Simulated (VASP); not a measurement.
# SbAs (R3m) in VASP: a series of runs, part 2 of 2

VASP 6.6.1. Earlier steps stand in the parts before.

## (4) Single point, PBEsol

This run uses another cell than the first one, of 26.60 Å³/atom, 1.064 times its volume.

Contents of INCAR:

```
ALGO = Normal
EDIFF = 1E-6
ENCUT = 520
GGA = PS
ISIF = 2
ISMEAR = -1
LASPH = T
LCHARG = F
LREAL = F
LWAVE = F
NBANDS = 12
NELM = 80
PREC = Accurate
SIGMA = 0.05
```

Contents of KPOINTS:

```
k-points
0
Gamma
  6 6 6
```

Contents of POSCAR:

```
SbAs
1.0
    2.0327140000      1.1735880000      3.7165940000
   -2.0327140000      1.1735880000      3.7165940000
    0.0000000000     -2.3471760000      3.7165940000
Sb As
1 1
Direct
    0.2290980000      0.2290980000      0.2290980000
    0.7709000000      0.7709000000      0.7709000000
```

On the command line:

```sh
$ cat potpaw_PBE.64/Sb/POTCAR potpaw_PBE.64/As/POTCAR > POTCAR
$ mpirun -np 1 vasp_std > vasp.out
```

It took 46 s on 1 thread of AMD EPYC 7R43 (Zen 3), shared host; peak memory 0.16 GiB.

The run converged. Its results:

```
Free energy            : -9.6998 eV
Pressure               : -1.6 GPa
Largest force          : 0.103 eV/Å
Band gap on the k mesh : none (metal or under the smearing width)
```

Forces on the atoms (eV/Å):
```
Sb   0.000  0.000  0.103
As   0.000  0.000 -0.103
```

Stress tensor (GPa, compression positive):
```
-1.31  0.00  0.00
 0.00 -1.31  0.00
 0.00  0.00 -2.31
```

Levels at points of the mesh, in eV from the Fermi level:
```csv
k point,band 1,band 2,band 3,band 4,band 5,band 6,band 7,band 8,band 9,band 10
"(0.00, 0.00, 0.00)",-13.53,-5.46,-2.19,-1.73,-1.73,1.91,2.91,2.91,6.06,6.06
"(0.50, 0.00, 0.00)",-11.36,-9.79,-2.27,-2.25,-0.43,-0.12,0.49,1.16,7.78,8.46
"(0.50, 0.50, 0.00)",-11.26,-8.51,-5.39,-3.74,-3.60,1.61,5.07,5.96,6.69,9.55
"(0.50, 0.50, 0.50)",-12.32,-9.12,-1.41,-1.41,-0.60,0.75,0.75,1.58,7.15,9.42
```

Caveat: the PAW data sets were made with another functional, which shifts forces and pressure a little. Spin-orbit coupling is left out, which matters for the levels of Sb.

## (5) Single point, PBEsol

This run uses another cell than the first one, of 27.40 Å³/atom, 1.096 times its volume.

Contents of INCAR:

```
SYSTEM = SbAs
  PREC = Accurate
  ENCUT = 520
  EDIFF = 1E-6
  ISMEAR = -1
  SIGMA = 0.05
  LREAL = .False.
  LASPH = .True.
  NELM = 80
  ALGO = Normal
  ISIF = 2
  LWAVE = .False.
  LCHARG = .True.
  GGA = PS
  LELF = .True.
  LVHAR = .True.
  NBANDS = 12
```

Contents of KPOINTS:

```
Automatic mesh
0
Gamma
  6 6 6
  0 0 0
```

Contents of POSCAR:

```
SbAs
1.0
    2.0528411902      1.1852084389      3.7533943537
   -2.0528411902      1.1852084389      3.7533943537
    0.0000000000     -2.3704168778      3.7533943537
Sb As
1 1
Direct
    0.2290980000      0.2290980000      0.2290980000
    0.7709000000      0.7709000000      0.7709000000
```

On the command line:

```sh
$ cat potpaw_PBE.64/Sb/POTCAR potpaw_PBE.64/As/POTCAR > POTCAR
$ mpirun -np 1 vasp_std > vasp.out
```

Run time: 51 s. Hardware: 1 thread of AMD EPYC 7R43 (Zen 3), shared host; peak memory 0.17 GiB.

The run converged. Its results:

```
Free energy            : -9.6750 eV
Pressure               : -3.3 GPa
Largest force          : 0.070 eV/Å
Band gap on the k mesh : none (metal or under the smearing width)
```

Forces on the atoms (eV/Å):
```
Sb   0.000  0.000 -0.070
As   0.000  0.000  0.070
```

Stress tensor (GPa, compression positive):
```
-3.14  0.00  0.00
 0.00 -3.14  0.00
 0.00  0.00 -3.64
```

Levels at points of the mesh, in eV from the Fermi level:
```csv
k point,band 3,band 4,band 5,band 6,band 7,band 8
"(0.00, 0.00, 0.00)",-2.05,-1.63,-1.63,1.95,2.90,2.90
"(0.50, 0.00, 0.00)",-2.15,-2.12,-0.37,-0.09,0.56,1.22
"(0.50, 0.50, 0.00)",-5.19,-3.55,-3.43,1.74,4.95,5.87
"(0.50, 0.50, 0.50)",-1.31,-1.31,-0.60,0.82,0.82,1.54
```

Caveat: the PAW data sets were made with another functional, which shifts forces and pressure a little. The run has no spin-orbit coupling, so splittings on Sb are missing.

## (6) Single point, PBEsol

This run uses another cell than the first one, of 28.19 Å³/atom, 1.128 times its volume.

Contents of INCAR:

```
ALGO = Normal
EDIFF = 1E-6
ENCUT = 520
GGA = PS
ISIF = 2
ISMEAR = -1
LASPH = T
LCHARG = F
LREAL = F
LWAVE = F
NBANDS = 12
NELM = 80
PREC = Accurate
SIGMA = 0.05
```

Contents of KPOINTS:

```
k-points
0
Gamma
  6 6 6
```

Contents of POSCAR:

```
SbAs
1.0
    2.0725812587      1.1966053730      3.7894868981
   -2.0725812587      1.1966053730      3.7894868981
    0.0000000000     -2.3932107461      3.7894868981
Sb As
1 1
Direct
    0.2290980000      0.2290980000      0.2290980000
    0.7709000000      0.7709000000      0.7709000000
```

Potentials or basis: VASP PAW PBE potentials, release 64 (Sb, As).

On the command line:

```sh
$ cat potpaw_PBE.64/Sb/POTCAR potpaw_PBE.64/As/POTCAR > POTCAR
$ mpirun -np 1 vasp_std > vasp.out
```

It took 40 s on 1 thread of AMD EPYC 7R43 (Zen 3), shared host; peak memory 0.16 GiB.

Results (log left out):

| Quantity | Value |
| --- | --- |
| Free energy | -9.6348 eV |
| Pressure | -4.7 GPa |
| Largest force | 0.226 eV/Å |
| Band gap on the k mesh | none (metal or under the smearing width) |

Forces in eV/Å, atoms in the order of the input:
```
Sb   0.000  0.000 -0.226
As   0.000  0.000  0.226
```

Levels at points of the mesh, in eV from the Fermi level:
```
           k point  band 2  band 3  band 4  band 5  band 6  band 7  band 8  band 9
(0.00, 0.00, 0.00)   -5.63   -1.93   -1.53   -1.53    1.97    2.88    2.88    6.17
(0.50, 0.00, 0.00)   -9.45   -2.04   -2.00   -0.32   -0.07    0.63    1.27    7.79
(0.50, 0.50, 0.00)   -8.32   -4.99   -3.39   -3.27    1.86    4.84    5.78    6.34
(0.50, 0.50, 0.50)   -8.80   -1.22   -1.22   -0.60    0.87    0.87    1.49    7.15
```

Caveat: the PAW data sets were made with another functional, which shifts forces and pressure a little.

## (7) Overview

| cell | gap on the mesh (eV) | pressure (GPa) | largest force (eV/Å) |
| --- | --- | --- | --- |
| R3m, 25.0 Å³/atom | none | 2.6 | 0.51 |
| R3m, 25.8 Å³/atom | none | 0.3 | 0.30 |
| R3m, 26.6 Å³/atom | none | -1.6 | 0.10 |
| R3m, 27.4 Å³/atom | none | -3.3 | 0.07 |
| R3m, 28.19 Å³/atom | none | -4.7 | 0.23 |

Alike in all rows: task single point; level PBEsol; potentials or basis VASP PAW PBE potentials, release 64 (Sb, As); no spin polarisation; k mesh 6 × 6 × 6; cutoff (eV) 520; smearing fermi-dirac 0.05 eV.

Every run on the cell as given and a fine mesh finds a metal.

Caveats: the PAW data sets were made with another functional, which shifts forces and pressure a little.

Absolute energies hang on the potentials; compare differences alone.
